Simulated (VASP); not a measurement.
# Sb3Au (P4/mmm) in VASP: notebook

The runs below take Sb3Au through single point, with r2SCAN+D3(BJ).

Everything below comes from runs of VASP 6.6.1. Logs are shortened: lines on timing, memory, paths and dates and some standing lists are left out, and cuts for length are marked.

**1. The cell of the first run**

The structure is tetragonal, space group P4/mmm (No. 123). The conventional cell has a = 3.090 Å, b = 3.090 Å, c = 11.919 Å, α = 90.00°, β = 90.00°, γ = 90.00°. Within 3.6 Å of Sb (site symmetry 4mm) lie 1 Au at 2.76 Å and 5 Sb at 3.09 to 3.20 Å. Sb (site symmetry 4/mmm) has 6 Sb at 3.09 to 3.20 Å within 4.1 Å. Au (site symmetry 4/mmm) has 2 Sb at 2.76 Å and 4 Au at 3.09 Å within 3.6 Å.

**2. Single point, r2SCAN+D3(BJ)**

File POSCAR:

```
Sb3Au
1.0
    3.0901848929      0.0000000000      0.0000000000
    0.0000000000      3.0901848929      0.0000000000
    0.0000000000      0.0000000000     11.9192384698
Sb Au
3 1
Direct
    0.0000000000      0.0000000000      0.2312210000
    0.0000000000      0.0000000000      0.5000000000
    0.0000000000      0.0000000000      0.7687790000
    0.0000000000      0.0000000000      0.0000000000
```

File INCAR.step1:

```
SYSTEM = Sb3Au
PREC = Accurate
ENCUT = 520
ISMEAR = 1
SIGMA = 0.1
LREAL = .FALSE.
LASPH = .TRUE.
NELM = 100
NBANDS = 21
GGA = PE
ALGO = Normal
EDIFF = 1E-4
LWAVE = .TRUE.
LCHARG = .FALSE.
```

File INCAR.step2:

```
SYSTEM = Sb3Au
PREC = Accurate
ENCUT = 520
EDIFF = 1E-7
ISMEAR = 1
SIGMA = 0.1
LREAL = .FALSE.
LASPH = .TRUE.
NELM = 100
ALGO = Normal
ISIF = 2
LWAVE = .FALSE.
LCHARG = .TRUE.
METAGGA = R2SCAN
LMIXTAU = .TRUE.
IVDW = 12
VDW_S6 = 1.0
VDW_S8 = 0.78981345
VDW_A1 = 0.49484001
VDW_A2 = 5.73083694
LELF = .TRUE.
LVHAR = .TRUE.
NBANDS = 21
ISTART = 1
```

File KPOINTS:

```
regular mesh
0
G
  8 8 2
  0 0 0
```

Potentials or basis: VASP PAW PBE potentials, release 64 (Sb, Au).

Run with:

```sh
> cat potpaw_PBE.64/Sb/POTCAR potpaw_PBE.64/Au/POTCAR > POTCAR
> cp INCAR.step1 INCAR
> mpirun -np 1 vasp_std > vasp.out
> cp INCAR.step2 INCAR
> mpirun -np 1 vasp_std > vasp.out
```

OUTCAR:

```text
SYSTEM = Sb3Au
   PREC = Accurate
   ENCUT = 520
   EDIFF = 1E-7
   ISMEAR = 1
   LREAL = .FALSE.
   LASPH = .TRUE.
   NELM = 100
   ISIF = 2
   METAGGA = R2SCAN
   IVDW = 12
   ISTART = 1
 IVDW          = 12

 ion  position               nearest neighbor table
   1  0.000  0.000  0.231-   4 2.76   2 3.20
   2  0.000  0.000  0.500-   1 3.20   3 3.20
   3  0.000  0.000  0.769-   4 2.76   2 3.20
   4  0.000  0.000  0.000-   1 2.76   3 2.76

  LATTYP: Found a simple tetragonal cell.
 ALAT       =     3.0901848929
 C/A-ratio  =     3.8571279334

  Lattice vectors:

 A1 = (   3.0901848929,   0.0000000000,   0.0000000000)
 A2 = (   0.0000000000,   3.0901848929,   0.0000000000)
 A3 = (   0.0000000000,   0.0000000000,  11.9192384698)

Analysis of symmetry for initial positions (statically):
=====================================================================
 Subroutine PRICEL returns:
 Original cell was already a primitive cell.

 Routine SETGRP: Setting up the symmetry group for a
 simple tetragonal supercell.

 Subroutine GETGRP returns: Found 16 space group operations
 (whereof 16 operations were pure point group operations)
 out of a pool of 16 trial point group operations.

The static configuration has the point symmetry D_4h.

Analysis of symmetry for dynamics (positions and initial velocities):
=====================================================================
 Subroutine PRICEL returns:
 Original cell was already a primitive cell.

 Routine SETGRP: Setting up the symmetry group for a
 simple tetragonal supercell.

 Subroutine GETGRP returns: Found 16 space group operations
 (whereof 16 operations were pure point group operations)
 out of a pool of 16 trial point group operations.

The dynamic configuration has the point symmetry D_4h.

 Subroutine INISYM returns: Found 16 space group operations
 (whereof 16 operations are pure point group operations),
 and found     1 'primitive' translations

----------------------------------------------------------------------------------------

                                     Primitive cell

  volume of cell :     113.8197

  direct lattice vectors                    reciprocal lattice vectors
     3.090184893  0.000000000  0.000000000     0.323605232  0.000000000  0.000000000
[... 89 lines left out ...]
   NELM   =    100;   NELMIN=  2; NELMDL=  0     # of ELM steps
   EDIFF  = 0.1E-06   stopping-criterion for ELM
   LREAL  =      F    real-space projection
   EDIFFG = 0.1E-05   stopping-criterion for IOM
   NSW    =      0    number of steps for IOM
   IBRION =     -1    ionic relax: 0-MD 1-quasi-New 2-CG
   NFREE  =      0    steps in history (QN), initial steepest desc. (CG)
   ISIF   =      2    stress and relaxation
   ISYM   =      2    0-nonsym 1-usesym 2-fastsym
   POTIM  = 0.5000    time-step for ionic-motion
   TEBEG  =    0.0;   TEEND  =   0.0 temperature during run
   PSTRESS=    0.0 pullay stress
   NELECT =      26.0000    total number of electrons
   NUPDOWN=      -1.0000    fix difference up-down
   EMIN   =  10.00;   EMAX   =-10.00  energy-range for DOS
   EFERMI =   0.00;   METHOD = LEGACY
   ISMEAR =     1;   SIGMA  =   0.10  broadening in eV -4-tet -1-fermi 0-gaus
   EFERMI_NEDOS =   21; number of points for ismear=-14 and -15
   IALGO  =     38    algorithm
   IMIX   =      4    mixing-type and parameters
     AMIX     =   0.40;   BMIX     =  1.00
     AMIX_MAG =   1.60;   BMIX_MAG =  1.00
  volume/ion in A,a.u.               =      28.45       192.02
  Fermi-wavevector in a.u.,A,eV,Ry     =   1.000753  1.891149 13.626318  1.001506
  Thomas-Fermi vector in A             =   2.133130
   LORBIT       =      0    0 simple, 1 ext, 2 COOP (PROOUT), +10 PAW based schemes
   METAGGA = R2SCAN    functional components
   LHFCALC =     F    Hartree Fock is set to
   AEXX    =    0.0000 exact exchange contribution
   IVDW    =    12    specifies the selected vdW correction
   LEPSILON=     F    determine dielectric tensor
   LRPA    =     F    only Hartree local field effects (RPA)
 non-spin polarized calculation
 Methfessel and Paxton  Order N= 1 SIGMA  =   0.10
  energy-cutoff  :      520.00
  volume of cell :      113.82
 maximum number of plane-waves:      3100
 NGX is ok and might be reduce to    24
   NGX = 11   NGY = 11   NGZ = 45

 number of electron      25.9999999 magnetization

 Free energy of the ion-electron system (eV)
  ---------------------------------------------------
  ext. energy  EPLUGINS =         0.00000000
  ---------------------------------------------------
  free energy    TOTEN  =      -127.29762840 eV

  energy without entropy =     -127.29628334  energy(sigma->0) =     -127.29718005

 E-fermi :   6.4022     XC(G=0): -10.3358

 val. band max:        6.3507387706   @ k =   0.0000   0.0000   0.0000
 cond. band min:       6.4109302511   @ k =   0.5000   0.2500   0.0000
 fundamental gap:      0.0601914805
 Fermi energy:         6.4021639698

 k-point     1 :       0.0000    0.0000    0.0000
  band No.  band energies     occupation
      1      -6.1751      2.00000
      2      -5.4023      2.00000
      3      -4.8010      2.00000
      4       0.8569      2.00000
      5       1.4733      2.00000
      6       1.6109      2.00000
[... 565 lines left out ...]
     20      12.4317      0.00000
     21      12.5313      0.00000

 [... further k-points ...]

------------------------ aborting loop because EDIFF is reached ----------------------------------------

 Edisp (eV)   -0.88690

 E8    (eV) :    -0.3229

  FORCE on cell =-STRESS in cart. coord.  units (eV):
  Direction    XX          YY          ZZ          XY          YZ          ZX
  --------------------------------------------------------------------------------------
  -------------------------------------------------------------------------------------
  Total      -2.60873    -2.60873    -4.23119     0.00000     0.00000     0.00000
  in kB     -36.72170   -36.72170   -59.56012     0.00000     0.00000     0.00000
  external pressure =      -44.33 kB  Pullay stress =        0.00 kB

 VOLUME and BASIS-vectors are now :
 -----------------------------------------------------------------------------
  energy-cutoff  :      520.00
  volume of cell :      113.82
      direct lattice vectors                 reciprocal lattice vectors
     3.090184893  0.000000000  0.000000000     0.323605232  0.000000000  0.000000000
     0.000000000  3.090184893  0.000000000     0.000000000  0.323605232  0.000000000
     0.000000000  0.000000000 11.919238470     0.000000000  0.000000000  0.083897977

 POSITION                                       TOTAL-FORCE (eV/Angst)
 -----------------------------------------------------------------------------------
      0.00000      0.00000      2.75598        -0.000000      0.000000     -0.117879
      0.00000      0.00000      5.95962         0.000000      0.000000      0.000000
      0.00000      0.00000      9.16326         0.000000      0.000000      0.117879
      0.00000      0.00000      0.00000         0.000000      0.000000      0.000000
 -----------------------------------------------------------------------------------
    total drift:                                0.000000      0.000000     -0.000000

  FREE ENERGIE OF THE ION-ELECTRON SYSTEM (eV)
  ---------------------------------------------------
  free  energy   TOTEN  =      -128.1845301399 eV

  energy  without entropy=     -128.1831850820  energy(sigma->0) =     -128.18408179
```

It took 87 s on 1 thread of Intel Xeon 6975P-C (Granite Rapids), shared host; peak memory 0.27 GiB.

What came out:

| Property | Result |
| --- | --- |
| Free energy | -128.1845 eV |
| Pressure | -4.4 GPa |
| Largest force | 0.118 eV/Å |
| Band gap on the k mesh | zero (bands 13 and 14 overlap by 5.67 eV) |
| Dispersion energy per atom | -0.222 eV |

Forces on the atoms (eV/Å):
```
Sb   0.000  0.000 -0.118
Sb   0.000  0.000  0.000
Sb   0.000  0.000  0.118
Au   0.000  0.000  0.000
```

Stress tensor (GPa, compression positive):
```
-3.67  0.00  0.00
 0.00 -3.67  0.00
 0.00  0.00 -5.96
```

Caveat: three body term missing; the cell stands under tension; the PAW data sets were made with another functional, which shifts forces and pressure a little; spin-orbit coupling is left out, which moves the levels of the heavy elements.

**3. Single point, r2SCAN+D3(BJ)**

This run uses another cell than the first one, of 29.19 Å³/atom.

File POSCAR:

```
Sb3Au
1.0
    3.1167113826      0.0000000000      0.0000000000
    0.0000000000      3.1167113826      0.0000000000
    0.0000000000      0.0000000000     12.0215545341
Sb Au
3 1
Direct
    0.0000000000      0.0000000000      0.2312210000
    0.0000000000      0.0000000000      0.5000000000
    0.0000000000      0.0000000000      0.7687790000
    0.0000000000      0.0000000000      0.0000000000
```

File INCAR.step1:

```
PREC = Accurate
ENCUT = 520
ISMEAR = 1
SIGMA = 0.1
LREAL = F
LASPH = T
NELM = 80
NBANDS = 21
GGA = PE
ALGO = Normal
EDIFF = 1E-4
LWAVE = T
LCHARG = F
```

File INCAR.step2:

```
PREC = Accurate
ENCUT = 520
EDIFF = 1E-6
ISMEAR = 1
SIGMA = 0.1
LREAL = F
LASPH = T
NELM = 80
ALGO = Normal
ISIF = 2
LWAVE = F
LCHARG = F
METAGGA = R2SCAN
LMIXTAU = T
IVDW = 12
VDW_S6 = 1.0
VDW_S8 = 0.78981345
VDW_A1 = 0.49484001
VDW_A2 = 5.73083694
NBANDS = 21
ISTART = 1
```

File KPOINTS:

```
regular mesh
0
Gamma
  8 8 2
```

Potentials or basis: VASP PAW PBE potentials, release 64 (Sb, Au).

Run with:

```sh
> cat potpaw_PBE.64/Sb/POTCAR potpaw_PBE.64/Au/POTCAR > POTCAR
> cp INCAR.step1 INCAR
> mpirun -np 1 vasp_std > vasp.out
> cp INCAR.step2 INCAR
> mpirun -np 1 vasp_std > vasp.out
```

Wall time 72 s (1 thread of Intel Xeon 6975P-C (Granite Rapids), shared host); peak memory 0.27 GiB.

The run converged. Its results:

- Free energy: -128.0912 eV
- Pressure: -5.7 GPa
- Largest force: 0.175 eV/Å
- Band gap on the k mesh: zero (bands 13 and 14 overlap by 5.55 eV)
- Dispersion energy per atom: -0.216 eV

Forces in eV/Å, atoms in the order of the input:
```
Sb   0.000  0.000 -0.175
Sb   0.000  0.000  0.000
Sb   0.000  0.000  0.175
Au   0.000  0.000  0.000
```

Stress tensor (GPa, compression positive):
```
-4.79  0.00  0.00
 0.00 -4.79  0.00
 0.00  0.00 -7.38
```

Levels at points of the mesh, in eV from the Fermi level:
| k point | band 10 | band 11 | band 12 | band 13 | band 14 | band 15 | band 16 | band 17 |
| --- | --- | --- | --- | --- | --- | --- | --- | --- |
| (0.00, 0.00, 0.00) | -2.24 | -0.01 | 1.28 | 3.87 | 3.87 | 4.68 | 4.68 | 5.04 |
| (0.50, 0.00, 0.00) | -2.93 | -2.89 | -2.64 | -0.35 | 1.47 | 2.26 | 3.67 | 3.93 |
| (0.50, 0.50, 0.00) | -2.17 | -2.17 | -2.13 | -2.13 | -1.60 | -0.61 | 1.82 | 3.02 |
| (0.00, 0.00, 0.50) | -2.27 | -2.24 | 3.39 | 3.95 | 3.95 | 4.44 | 4.44 | 5.22 |
| (0.50, 0.00, 0.50) | -2.93 | -2.89 | -1.30 | -0.66 | 0.78 | 1.26 | 4.33 | 5.74 |
| (0.50, 0.50, 0.50) | -2.73 | -2.73 | -1.76 | -1.76 | -1.60 | 0.31 | 1.53 | 3.00 |

Caveat: three body term missing; the cell stands under tension; the PAW data sets were made with another functional, which shifts forces and pressure a little; spin-orbit coupling is left out, which moves the levels of the heavy elements.

**4. Single point, r2SCAN+D3(BJ)**

This run uses another cell than the first one, of 29.93 Å³/atom.

File POSCAR:

```
Sb3Au
1.0
    3.1427938620      0.0000000000      0.0000000000
    0.0000000000      3.1427938620      0.0000000000
    0.0000000000      0.0000000000     12.1221579940
Sb Au
3 1
Direct
    0.0000000000      0.0000000000      0.2312210000
    0.0000000000      0.0000000000      0.5000000000
    0.0000000000      0.0000000000      0.7687790000
    0.0000000000      0.0000000000      0.0000000000
```

File INCAR.step1:

```
SYSTEM = Sb3Au
ALGO     = Normal         ! electronic algorithm
EDIFF    = 1E-4           ! SCF threshold, eV
ENCUT    = 520            ! plane-wave cutoff, eV
GGA      = PE             ! functional
ISMEAR   = 1              ! smearing method
LASPH    = .TRUE.         ! aspherical terms in the spheres
LCHARG   = .FALSE.        ! write CHGCAR
LREAL    = .FALSE.        ! projectors in reciprocal space
LWAVE    = .TRUE.         ! write WAVECAR
NBANDS   = 21             ! bands
NELM     = 60             ! most SCF steps
PREC     = Accurate       ! precision mode
SIGMA    = 0.1            ! smearing width, eV
```

File INCAR.step2:

```
SYSTEM = Sb3Au
ALGO     = Normal         ! electronic algorithm
EDIFF    = 1E-7           ! SCF threshold, eV
ENCUT    = 520            ! plane-wave cutoff, eV
ISIF     = 2              ! what is computed and relaxed
ISMEAR   = 1              ! smearing method
ISTART   = 1            
IVDW     = 12             ! dispersion correction
LASPH    = .TRUE.         ! aspherical terms in the spheres
LCHARG   = .TRUE.         ! write CHGCAR
LELF     = .TRUE.         ! ELF
LMIXTAU  = .TRUE.       
LREAL    = .FALSE.        ! projectors in reciprocal space
LVHAR    = .TRUE.       
LWAVE    = .FALSE.        ! write WAVECAR
METAGGA  = R2SCAN         ! meta-GGA
NBANDS   = 21             ! bands
NELM     = 60             ! most SCF steps
PREC     = Accurate       ! precision mode
SIGMA    = 0.1            ! smearing width, eV
VDW_A1   = 0.49484001   
VDW_A2   = 5.73083694   
VDW_S6   = 1.0          
VDW_S8   = 0.78981345
```

File KPOINTS:

```
k-points
0
G
  8 8 2
  0 0 0
```

Run with:

```sh
> cat potpaw_PBE.64/Sb/POTCAR potpaw_PBE.64/Au/POTCAR > POTCAR
> cp INCAR.step1 INCAR
> mpirun -np 1 vasp_std > vasp.out
> cp INCAR.step2 INCAR
> mpirun -np 1 vasp_std > vasp.out
```

Run time: 89 s. Hardware: 1 thread of Intel Xeon 6975P-C (Granite Rapids), shared host; peak memory 0.27 GiB.

Results (log left out):

| Item | Value |
| --- | --- |
| Free energy | -127.9768 eV |
| Pressure | -6.7 GPa |
| Largest force | 0.227 eV/Å |
| Band gap on the k mesh | zero (bands 13 and 14 overlap by 5.44 eV) |
| Dispersion energy per atom | -0.211 eV |

Forces in eV/Å, atoms in the order of the input:
```
Sb   0.000  0.000 -0.227
Sb   0.000  0.000  0.000
Sb   0.000  0.000  0.227
Au   0.000  0.000  0.000
```

Stress tensor (GPa, compression positive):
```
-5.78  0.00  0.00
 0.00 -5.78  0.00
 0.00  0.00 -8.62
```

Levels at points of the mesh, in eV from the Fermi level:
| k point | band 10 | band 11 | band 12 | band 13 | band 14 | band 15 | band 16 | band 17 |
| --- | --- | --- | --- | --- | --- | --- | --- | --- |
| (0.00, 0.00, 0.00) | -2.18 | 0.03 | 1.27 | 3.79 | 3.79 | 4.56 | 4.56 | 4.92 |
| (0.50, 0.00, 0.00) | -2.84 | -2.81 | -2.55 | -0.35 | 1.57 | 2.21 | 3.74 | 3.83 |
| (0.50, 0.50, 0.00) | -2.10 | -2.10 | -2.06 | -2.06 | -1.57 | -0.59 | 1.74 | 3.11 |
| (0.00, 0.00, 0.50) | -2.20 | -2.18 | 3.33 | 3.87 | 3.87 | 4.34 | 4.34 | 5.08 |
| (0.50, 0.00, 0.50) | -2.84 | -2.81 | -1.27 | -0.63 | 0.75 | 1.37 | 4.38 | 5.58 |
| (0.50, 0.50, 0.50) | -2.64 | -2.64 | -1.71 | -1.71 | -1.57 | 0.28 | 1.47 | 3.09 |

Caveat: three body term missing; the cell stands under tension; the PAW data sets were made with another functional, which shifts forces and pressure a little; spin-orbit coupling is left out, which moves the levels of the heavy elements.

**5. The runs side by side**

```csv
cell,gap on the mesh (eV),pressure (GPa),largest force (eV/Å)
"a = 3.090, b = 3.090, c = 11.919 Å, 4 atoms",none,-4.4,0.12
"a = 3.117, b = 3.117, c = 12.022 Å, 4 atoms",none,-5.7,0.17
"a = 3.143, b = 3.143, c = 12.122 Å, 4 atoms",none,-6.7,0.23
```

Alike in all rows: task single point; level r2SCAN+D3(BJ); potentials or basis VASP PAW PBE potentials, release 64 (Sb, Au); no spin polarisation; k mesh 8 × 8 × 2; cutoff (eV) 520; smearing methfessel-paxton 0.1 eV.

Caveats: three body term missing; the cell stands under tension; the PAW data sets were made with another functional, which shifts forces and pressure a little; spin-orbit coupling is left out, which moves the levels of the heavy elements.

Absolute energies hang on the potentials; compare differences alone.
